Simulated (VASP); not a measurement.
**AsRu under strain**

How does the pressure of AsRu answer to a change of volume? The bands are shown for each cell. All runs use PBEsol. Left out of this account: at least 1 further run (fields: a reference on another mesh). The start is a computed cell from the Materials Project.

Program: VASP 6.6.1. Level of theory: PBEsol; plane waves and PAW (As, Ru_pv). Results are calculated unless marked as measured.

## 1. The starting structure

The structure is orthorhombic, space group Pnma (No. 62). The conventional cell has a = 5.732 Å, b = 3.343 Å, c = 6.369 Å, α = 90.00°, β = 90.00°, γ = 90.00°. Nearest to As lie 6 Ru at 2.44 to 2.60 Å. Nearest to Ru lie 6 As at 2.44 to 2.60 Å. Farther neighbours are not listed.

As a file:

```xyz
8
Lattice="5.7315 0.0000 0.0000 0.0000 3.3428 0.0000 0.0000 0.0000 6.3687" Properties=species:S:1:pos:R:3 pbc="T T T"
As    3.9904    0.8357    0.4452
As    1.7411    2.5071    5.9235
As    1.1246    0.8357    2.7391
As    4.6069    2.5071    3.6295
Ru    2.8346    0.8357    4.4865
Ru    2.8969    2.5071    1.8822
Ru    5.7004    0.8357    5.0665
Ru    0.0311    2.5071    1.3022
```

## 2. Bands, cell as listed

The mesh alone shows little of the dispersion and can miss band extrema, so KPOINTS_OPT adds a path through the symmetry points after the self-consistent cycle. PBEsol restores the gradient expansion of exchange and is tuned for the cells of solids.

Contents of INCAR:

```
SYSTEM = AsRu
PREC = Accurate
ENCUT = 400
EDIFF = 1E-06
NELM = 100
ISMEAR = -1
SIGMA = 0.05
LREAL = .FALSE.
ALGO = Normal
GGA = PS
NBANDS = 59
LASPH = .TRUE.
LORBIT = 11
LWAVE = .FALSE.
LCHARG = .FALSE.
KPAR = 8
```

Contents of POSCAR:

```
AsRu
1.0
    5.7315034000      0.0000000000      0.0000000000
    0.0000000000      3.3427781800      0.0000000000
    0.0000000000      0.0000000000      6.3686909200
As Ru
4 4
Direct
    0.6962201500      0.2500000000      0.0699048100
    0.3037798500      0.7500000000      0.9300951900
    0.1962201500      0.2500000000      0.4300951900
    0.8037798500      0.7500000000      0.5699048100
    0.4945708900      0.2500000000      0.7044635600
    0.5054291100      0.7500000000      0.2955364400
    0.9945708900      0.2500000000      0.7955364400
    0.0054291100      0.7500000000      0.2044635600
```

Contents of KPOINTS:

```
Automatic mesh
0
Gamma
5 9 5
0 0 0
```

Contents of KPOINTS_OPT:

```
Line mode
12
Line-mode
Reciprocal
  0.00000000   0.00000000   0.00000000 GAMMA
  0.00000000  -0.50000000   0.00000000 X

  0.00000000  -0.50000000   0.00000000 X
 -0.50000000  -0.50000000   0.00000000 S

 -0.50000000  -0.50000000   0.00000000 S
 -0.50000000   0.00000000   0.00000000 Y

 -0.50000000   0.00000000   0.00000000 Y
  0.00000000   0.00000000   0.00000000 GAMMA

  0.00000000   0.00000000   0.00000000 GAMMA
  0.00000000   0.00000000  -0.50000000 Z

  0.00000000   0.00000000  -0.50000000 Z
  0.00000000  -0.50000000  -0.50000000 U

  0.00000000  -0.50000000  -0.50000000 U
 -0.50000000  -0.50000000  -0.50000000 R

 -0.50000000  -0.50000000  -0.50000000 R
 -0.50000000   0.00000000  -0.50000000 T

 -0.50000000   0.00000000  -0.50000000 T
  0.00000000   0.00000000  -0.50000000 Z

 -0.50000000   0.00000000   0.00000000 Y
 -0.50000000   0.00000000  -0.50000000 T

  0.00000000  -0.50000000  -0.50000000 U
  0.00000000  -0.50000000   0.00000000 X

 -0.50000000  -0.50000000   0.00000000 S
 -0.50000000  -0.50000000  -0.50000000 R
```

PAW data sets: As and Ru_pv (PBE family, release 64).

Run with:

```sh
> mpirun -np 8 vasp_std
```

What it wrote:

```text
[banner, memory and clock lines left out]
running    8 mpi-ranks, on    1 nodes
 distrk:  each k-point on    1 cores,    8 groups
 distr:  one band on    1 cores,    1 groups

 POSCAR found type information on POSCAR AsRu
 POSCAR found :  2 types and       8 ions
|                                                                             |
|           W    W    AA    RRRRR   N    N  II  N    N   GGGG   !!!           |
|           W    W   A  A   R    R  NN   N  II  NN   N  G    G  !!!           |
|           W    W  A    A  R    R  N N  N  II  N N  N  G       !!!           |
|           W WW W  AAAAAA  RRRRR   N  N N  II  N  N N  G  GGG   !            |
|           WW  WW  A    A  R   R   N   NN  II  N   NN  G    G                |
|           W    W  A    A  R    R  N    N  II  N    N   GGGG   !!!           |
|                                                                             |
|     For optimal performance we recommend to set                             |
|       NCORE = 2 up to number-of-cores-per-socket                            |
|     NCORE specifies how many cores store one orbital (NPAR=cpu/NCORE).      |
|     This setting can greatly improve the performance of VASP for DFT.       |
|     The default, NCORE=1 might be grossly inefficient on modern             |
|     multi-core architectures or massively parallel machines. Do your        |
|     Unfortunately you need to use the default for GW and RPA                |
|     calculations (for HF NCORE is supported but not extensively tested      |
|     yet).                                                                   |
|                                                                             |

|                                                                             |
|               ----> ADVICE to this user running VASP <----                  |
|                                                                             |
|     You enforced a specific xc type in the INCAR file but a different       |
|     [... a line on the potential file left out ...]
|     I HOPE YOU KNOW WHAT YOU ARE DOING!                                     |
|                                                                             |

 LDA part: xc-table for (Slater+PW92), standard interpolation
 POSCAR, INCAR and KPOINTS ok, starting setup
 FFT: planning ... GRIDC
 FFT: planning ... GRID_SOFT
 FFT: planning ... GRID
 WAVECAR not read
 entering main loop
       N       E                     dE             d eps       ncg     rms          rms(c)
DAV:   1     0.667254262370E+03    0.66725E+03   -0.36000E+04  5710   0.106E+03
DAV:   2    -0.355675683772E+02   -0.70282E+03   -0.66974E+03  5808   0.350E+02
DAV:   3    -0.647127062626E+02   -0.29145E+02   -0.28505E+02  6068   0.716E+01
DAV:   4    -0.650877423711E+02   -0.37504E+00   -0.37435E+00  6124   0.738E+00
DAV:   5    -0.650978041514E+02   -0.10062E-01   -0.10060E-01  7238   0.113E+00    0.269E+01
DAV:   6    -0.637173132510E+02    0.13805E+01   -0.61300E+00  5790   0.149E+01    0.850E+00
DAV:   7    -0.634110120948E+02    0.30630E+00   -0.11175E+00  5599   0.677E+00    0.730E+00
DAV:   8    -0.632914480627E+02    0.11956E+00   -0.31988E-01  5899   0.310E+00    0.692E-01
DAV:   9    -0.632907042734E+02    0.74379E-03   -0.72795E-03  6494   0.347E-01    0.431E-01
DAV:  10    -0.632903286308E+02    0.37564E-03   -0.19379E-03  5814   0.242E-01    0.101E-01
DAV:  11    -0.632902546138E+02    0.74017E-04   -0.23446E-04  6111   0.779E-02    0.314E-02
DAV:  12    -0.632902560971E+02   -0.14833E-05   -0.25555E-05  6332   0.198E-02    0.708E-03
DAV:  13    -0.632902548642E+02    0.12329E-05   -0.34821E-06  5626   0.936E-03    0.354E-03
DAV:  14    -0.632902546043E+02    0.25986E-06   -0.15626E-07  3172   0.194E-03
   1 F= -.63290255E+02 E0= -.63266048E+02  d E =-.484132E-01
 Start KPOINTS_OPT (optional k-point list driver)
k-point batch [1-45\144]
       N       E                     dE             ncg
DAV:   1     0.968812661150E+04   -0.56040E+05     5766
DAV:   2    -0.218629572912E+05   -0.31551E+05     5813
DAV:   3    -0.231451951751E+05   -0.12822E+04     6175
DAV:   4    -0.231624903322E+05   -0.17295E+02     6107
DAV:   5    -0.231629910031E+05   -0.50067E+00     7534
DAV:   6    -0.231630083714E+05   -0.17368E-01     6649
DAV:   7    -0.231630085207E+05   -0.14931E-03     7034
DAV:   8    -0.231630085221E+05   -0.13517E-05     4065
DAV:   9    -0.231630085223E+05   -0.25851E-06     3687
[...]
k-point batch [136-144\144]
       N       E                     dE             ncg
DAV:   1     0.577394795444E+05   -0.19645E+05     1150
DAV:   2     0.515225313620E+05   -0.62169E+04     1167
DAV:   3     0.512710280069E+05   -0.25150E+03     1187
DAV:   4     0.512679514111E+05   -0.30766E+01     1264
DAV:   5     0.512678755322E+05   -0.75879E-01     1442
DAV:   6     0.512678738171E+05   -0.17151E-02     1348
DAV:   7     0.512678738053E+05   -0.11866E-04     1313
DAV:   8     0.512678738052E+05   -0.11078E-06      788
```

It took 2.2 min on 8 MPI ranks of AMD EPYC 7R13 (Zen 3), shared host; peak memory 3.2 GiB; 17 min of CPU time.

Lines that name or quote the potential files are left out of all logs, and their timing lines are given in words.

OUTCAR, selected parts (step 2):

```text
ion  position               nearest neighbor table
   1  0.696  0.250  0.070-   7 2.44   6 2.46   6 2.46   8 2.58   8 2.58   5 2.60
   2  0.304  0.750  0.930-   8 2.44   5 2.46   5 2.46   7 2.58   7 2.58   6 2.60
   3  0.196  0.250  0.430-   5 2.44   8 2.46   8 2.46   6 2.58   6 2.58   7 2.60
   4  0.804  0.750  0.570-   6 2.44   7 2.46   7 2.46   5 2.58   5 2.58   8 2.60
   5  0.495  0.250  0.704-   3 2.44   2 2.46   2 2.46   4 2.58   4 2.58   1 2.60   7 2.92   7 2.92
                             6 3.10   6 3.10
   6  0.505  0.750  0.296-   4 2.44   1 2.46   1 2.46   3 2.58   3 2.58   2 2.60   8 2.92   8 2.92
                             5 3.10   5 3.10
   7  0.995  0.250  0.796-   1 2.44   4 2.46   4 2.46   2 2.58   2 2.58   3 2.60   5 2.92   5 2.92
                             8 3.10   8 3.10
   8  0.005  0.750  0.204-   2 2.44   3 2.46   3 2.46   1 2.58   1 2.58   4 2.60   6 2.92   6 2.92
                             7 3.10   7 3.10

  LATTYP: Found a simple orthorhombic cell.
 ALAT       =     3.3427781800
 B/A-ratio  =     1.7145928002
 C/A-ratio  =     1.9052089541

 Subroutine GETGRP returns: Found  8 space group operations
 (whereof  2 operations were pure point group operations)

The static configuration has the point symmetry S_2 .
 The point group associated with its full space group is D_2h.

 Found     45 irreducible k-points:

   k-points           NKPTS =     45   k-points in BZ     NKDIM =     45   number of bands    NBANDS=     59

   dimension x,y,z NGX =    40 NGY =   24 NGZ =   42
   dimension x,y,z NGXF=    80 NGYF=   48 NGZF=   84

   ENCUT  =  400.0 eV  29.40 Ry    5.42 a.u.   9.35  5.45 10.39*2*pi/ulx,y,z

   NELECT =      76.0000    total number of electrons

 k-points in reciprocal lattice and weights: Automatic mesh
   0.00000000  0.00000000  0.00000000       0.004
   0.20000000  0.00000000  0.00000000       0.009
   0.40000000  0.00000000  0.00000000       0.009
   0.00000000  0.11111111  0.00000000       0.009
   0.20000000  0.11111111  0.00000000       0.018
   0.40000000  0.11111111  0.00000000       0.018
   0.00000000  0.22222222  0.00000000       0.009
   0.20000000  0.22222222  0.00000000       0.018
   0.40000000  0.22222222  0.00000000       0.018
[...]
0.20000000  0.44444444  0.40000000       0.036
   0.40000000  0.44444444  0.40000000       0.036

 average (electrostatic) potential at core
       1 -45.3087       2 -45.3087       3 -45.3087       4 -45.3087       5 -69.5660
       6 -69.5660       7 -69.5660       8 -69.5660

 E-fermi :   9.7236

 k-point     1 :       0.0000    0.0000    0.0000
  band No.  band energies     occupation
    ...
     35       8.8358      2.00000
     36       8.8863      2.00000
     37       9.0455      2.00000
     38       9.3246      1.99932
     39       9.4222      1.99519
     40      10.4937      0.00000
     41      10.9626      0.00000
     42      11.9196      0.00000
     43      12.1571      0.00000
     44      12.3305      0.00000
    ...

 k-point     2 :       0.2000    0.0000    0.0000
  band No.  band energies     occupation
    ...
     34       8.3836      2.00000
     35       8.7154      2.00000
     36       8.9243      2.00000
     37       9.2280      1.99990
     38       9.4553      1.99070
     39      10.0452      0.00321
     40      10.3909      0.00000
     41      10.7434      0.00000
     42      12.1041      0.00000
     43      12.1871      0.00000
    ...

 k-point     3 :       0.4000    0.0000    0.0000
  band No.  band energies     occupation
    ...
     34       8.4248      2.00000
     35       8.7240      2.00000
     36       9.0215      2.00000
     37       9.1335      1.99999
     38       9.1939      1.99995
     39      10.1826      0.00021
     40      10.2395      0.00007
     41      11.3654      0.00000
     42      12.1525      0.00000
     43      12.2337      0.00000
    ...

  Total       -3.6109046     -3.1675795     -2.6531262      0.0000000      0.0000000      0.0000000
  in kB      -47.4133144    -41.5921933    -34.8371172      0.0000000      0.0000000      0.0000000
  external PRESSURE =     -41.2808750 kB  Pullay stress =       0.0000000 kB

  energy-cutoff  :      400.00
  volume of cell :      122.02
      direct lattice vectors                 reciprocal lattice vectors
     5.731503400  0.000000000  0.000000000     0.174474292  0.000000000  0.000000000
     0.000000000  3.342778180  0.000000000     0.000000000  0.299152366  0.000000000
     0.000000000  0.000000000  6.368690920     0.000000000  0.000000000  0.157018140

 POSITION                                       TOTAL-FORCE (eV/Angst)
 -----------------------------------------------------------------------------------
      3.99039      0.83569      0.44520         0.044029      0.000000     -0.023557
      1.74112      2.50708      5.92349        -0.044029      0.000000      0.023557
      1.12464      0.83569      2.73914         0.044029      0.000000      0.023557
      4.60687      2.50708      3.62955        -0.044029      0.000000     -0.023557
      2.83463      0.83569      4.48651         0.103245      0.000000     -0.104449
      2.89687      2.50708      1.88218        -0.103245      0.000000      0.104449
      5.70039      0.83569      5.06653         0.103245     -0.000000      0.104449
      0.03112      2.50708      1.30217        -0.103245     -0.000000     -0.104449
 -----------------------------------------------------------------------------------
    total drift:                               -0.000000     -0.000000     -0.000000

  FREE ENERGIE OF THE ION-ELECTRON SYSTEM (eV)
  ---------------------------------------------------
  free  energy   TOTEN  =       -63.2902546043 eV

  energy  without entropy=      -63.2418413781  energy(sigma->0) =      -63.26604799

 total charge
# of ion       s       p       d       tot
------------------------------------------
    1        1.199   1.479   0.120   2.799
    2        1.199   1.479   0.120   2.799
    3        1.199   1.479   0.120   2.799
    4        1.199   1.479   0.120   2.799
    5        0.294   6.250   6.195  12.739
    6        0.294   6.250   6.195  12.739
    7        0.294   6.250   6.195  12.739
    8        0.294   6.250   6.195  12.739
--------------------------------------------------
tot          5.974  30.920  25.259  62.153

[... 3 further parts left out ...]
```

Spin-orbit coupling is off here; it would split degenerate levels. The PAW data sets were made with PBE, which is usual practice but a small mismatch for other functionals. At this level the cell is under a tension of 4.1 GPa, so at these settings it is away from equilibrium.

Numbers from this step:

```
SCF cycles                             : 14
electrons                              : 76
bands                                  : 59
irreducible k-points                   : 45
symmetry operations                    : 8
free energy (TOTEN)                    : -63.2903 eV
energy at zero smearing                : -63.2660 eV
Fermi energy                           : 9.724 eV
pressure                               : -4.128 GPa
metallic, judged on the points sampled : yes
```

Electronic bands along the path, in eV, zero at the Fermi level; # counts the bands kept in this run:

```tsv
point	#19	#20	#21	#22	#23	#24	#25	#26
Γ	-0.89	-0.84	-0.68	-0.40	-0.30	0.77	1.24	2.20
0.45 of the way	-0.92	-0.92	-0.44	-0.26	-0.12	1.04	1.63	1.87
X	-0.82	-0.82	-0.11	-0.11	0.17	0.17	1.41	1.41
0.55 of the way	-0.44	-0.44	-0.08	-0.08	0.06	0.06	1.38	1.38
S	-0.43	-0.43	0.01	0.01	0.01	0.01	1.50	1.50
0.45 of the way	-0.82	-0.82	-0.09	-0.09	0.53	0.53	1.37	1.37
Y	-0.76	-0.76	-0.64	-0.64	0.42	0.42	2.32	2.32
0.45 of the way	-1.09	-0.77	-0.53	-0.32	0.59	0.78	0.82	2.36
Γ	-0.89	-0.84	-0.68	-0.40	-0.30	0.77	1.24	2.20
0.45 of the way	-1.35	-0.80	-0.62	-0.47	0.47	0.78	1.47	2.00
Z	-1.16	-1.16	-0.60	-0.60	1.40	1.40	1.80	1.80
0.55 of the way	-0.93	-0.93	-0.49	-0.49	0.75	0.75	1.52	1.52
U	-0.89	-0.89	-0.03	-0.03	0.00	0.00	1.27	1.27
0.55 of the way	-0.78	-0.78	-0.03	-0.03	0.02	0.02	1.58	1.58
R	-0.85	-0.85	-0.01	-0.01	-0.01	-0.01	2.44	2.44
0.55 of the way	-1.01	-1.01	-0.15	-0.15	0.96	0.96	1.14	1.14
T	-1.07	-1.07	-0.39	-0.39	1.32	1.32	1.39	1.39
0.45 of the way	-0.81	-0.81	-0.60	-0.60	1.10	1.10	1.86	1.86
Z	-1.16	-1.16	-0.60	-0.60	1.40	1.40	1.80	1.80
jump to Y	-0.76	-0.76	-0.64	-0.64	0.42	0.42	2.32	2.32
0.45 of the way	-0.84	-0.84	-0.63	-0.63	0.68	0.68	2.08	2.08
T	-1.07	-1.07	-0.39	-0.39	1.32	1.32	1.39	1.39
jump to U	-0.89	-0.89	-0.03	-0.03	0.00	0.00	1.27	1.27
0.45 of the way	-0.91	-0.91	-0.08	-0.08	0.08	0.08	1.20	1.20
X	-0.82	-0.82	-0.11	-0.11	0.17	0.17	1.41	1.41
jump to S	-0.43	-0.43	0.01	0.01	0.01	0.01	1.50	1.50
```

Of the projections kept (As, Ru), the largest for each band there, as a share of the weight inside these atoms' spheres; weight between the spheres isn't counted:

```tsv
point	#19	#20	#21	#22	#23	#24	#25	#26
Γ	Ru 0.91	Ru 0.98	As 0.53	Ru 0.96	Ru 0.93	Ru 0.91	Ru 0.57	Ru 0.78
X	Ru 0.89	Ru 0.89	Ru 0.96	Ru 0.96	Ru 0.98	Ru 0.98	Ru 0.92	Ru 0.92
S	Ru 0.91	Ru 0.91	Ru 0.96	Ru 0.96	Ru 0.96	Ru 0.96	Ru 0.78	Ru 0.78
Y	Ru 0.93	Ru 0.93	Ru 0.98	Ru 0.98	Ru 0.66	Ru 0.66	Ru 0.55	Ru 0.55
Γ	Ru 0.91	Ru 0.98	As 0.53	Ru 0.96	Ru 0.93	Ru 0.91	Ru 0.57	Ru 0.78
Z	Ru 0.90	Ru 0.90	Ru 0.99	Ru 0.99	Ru 0.85	Ru 0.85	Ru 0.61	Ru 0.61
```

Force by atom:

```tsv
atom	x (eV/Å)	y (eV/Å)	z (eV/Å)	size
As1	0.044	0.000	-0.024	0.050
As2	-0.044	0.000	0.024	0.050
As3	0.044	0.000	0.024	0.050
As4	-0.044	0.000	-0.024	0.050
Ru5	0.103	0.000	-0.104	0.147
Ru6	-0.103	0.000	0.104	0.147
Ru7	0.103	0.000	0.104	0.147
Ru8	-0.103	0.000	-0.104	0.147
```

There is no gap at this level.

(Part 1 of 4 ends here.)

[Lines on the potential files, build, host, timing and source positions are cut from VASP's logs without a mark.]

[Logs are printed without paths, hosts, clocks, repeated set-up lines and the standing remarks that a program may print on its own settings, such as how far it seeks lower states.]

[Hosts, paths, dates, database ids (printed as entryN), source tags and the programs' standing remarks are cut or masked in the printed files.]

[A measured line is paired with the nearest computed mode of its activity, which favours agreement.]

[In band tables of VASP the shares of atoms and orbitals are scaled to a sum of 1 inside the atoms' spheres.]
